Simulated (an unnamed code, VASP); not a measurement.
# One calculation of BePd, two programs

```
Be Pd
1.0
     2.76531    0.00000    0.00000
     0.00000    2.76531    0.00000
     0.00000    0.00000    2.76531
Be Pd
1 1
Direct
  0.00000 0.00000 0.00000
  0.50000 0.50000 0.50000
```

Change from the starting cell: volume scaled by 0.95.

Alike in both runs: task single point; functional PBE; k mesh 14 × 14 × 14; occupations fermi-dirac, width 0.03 eV; no spin polarisation.

```csv
,VASP,unnamed code
version,VASP 6.6.1,unnamed code
potentials or method,"VASP PAW PBE potentials, release 64 (Be, Pd), cutoff 520 eV","all-electron LAPW, scalar-relativistic"
```

|  | VASP | unnamed code | unnamed code less VASP |
| --- | --- | --- | --- |
| pressure (GPa) | 13.8 | 13.7 | -0.04 |

The unnamed code ran all-electron here, so the differences hold the error of VASP's frozen core and of both bases.
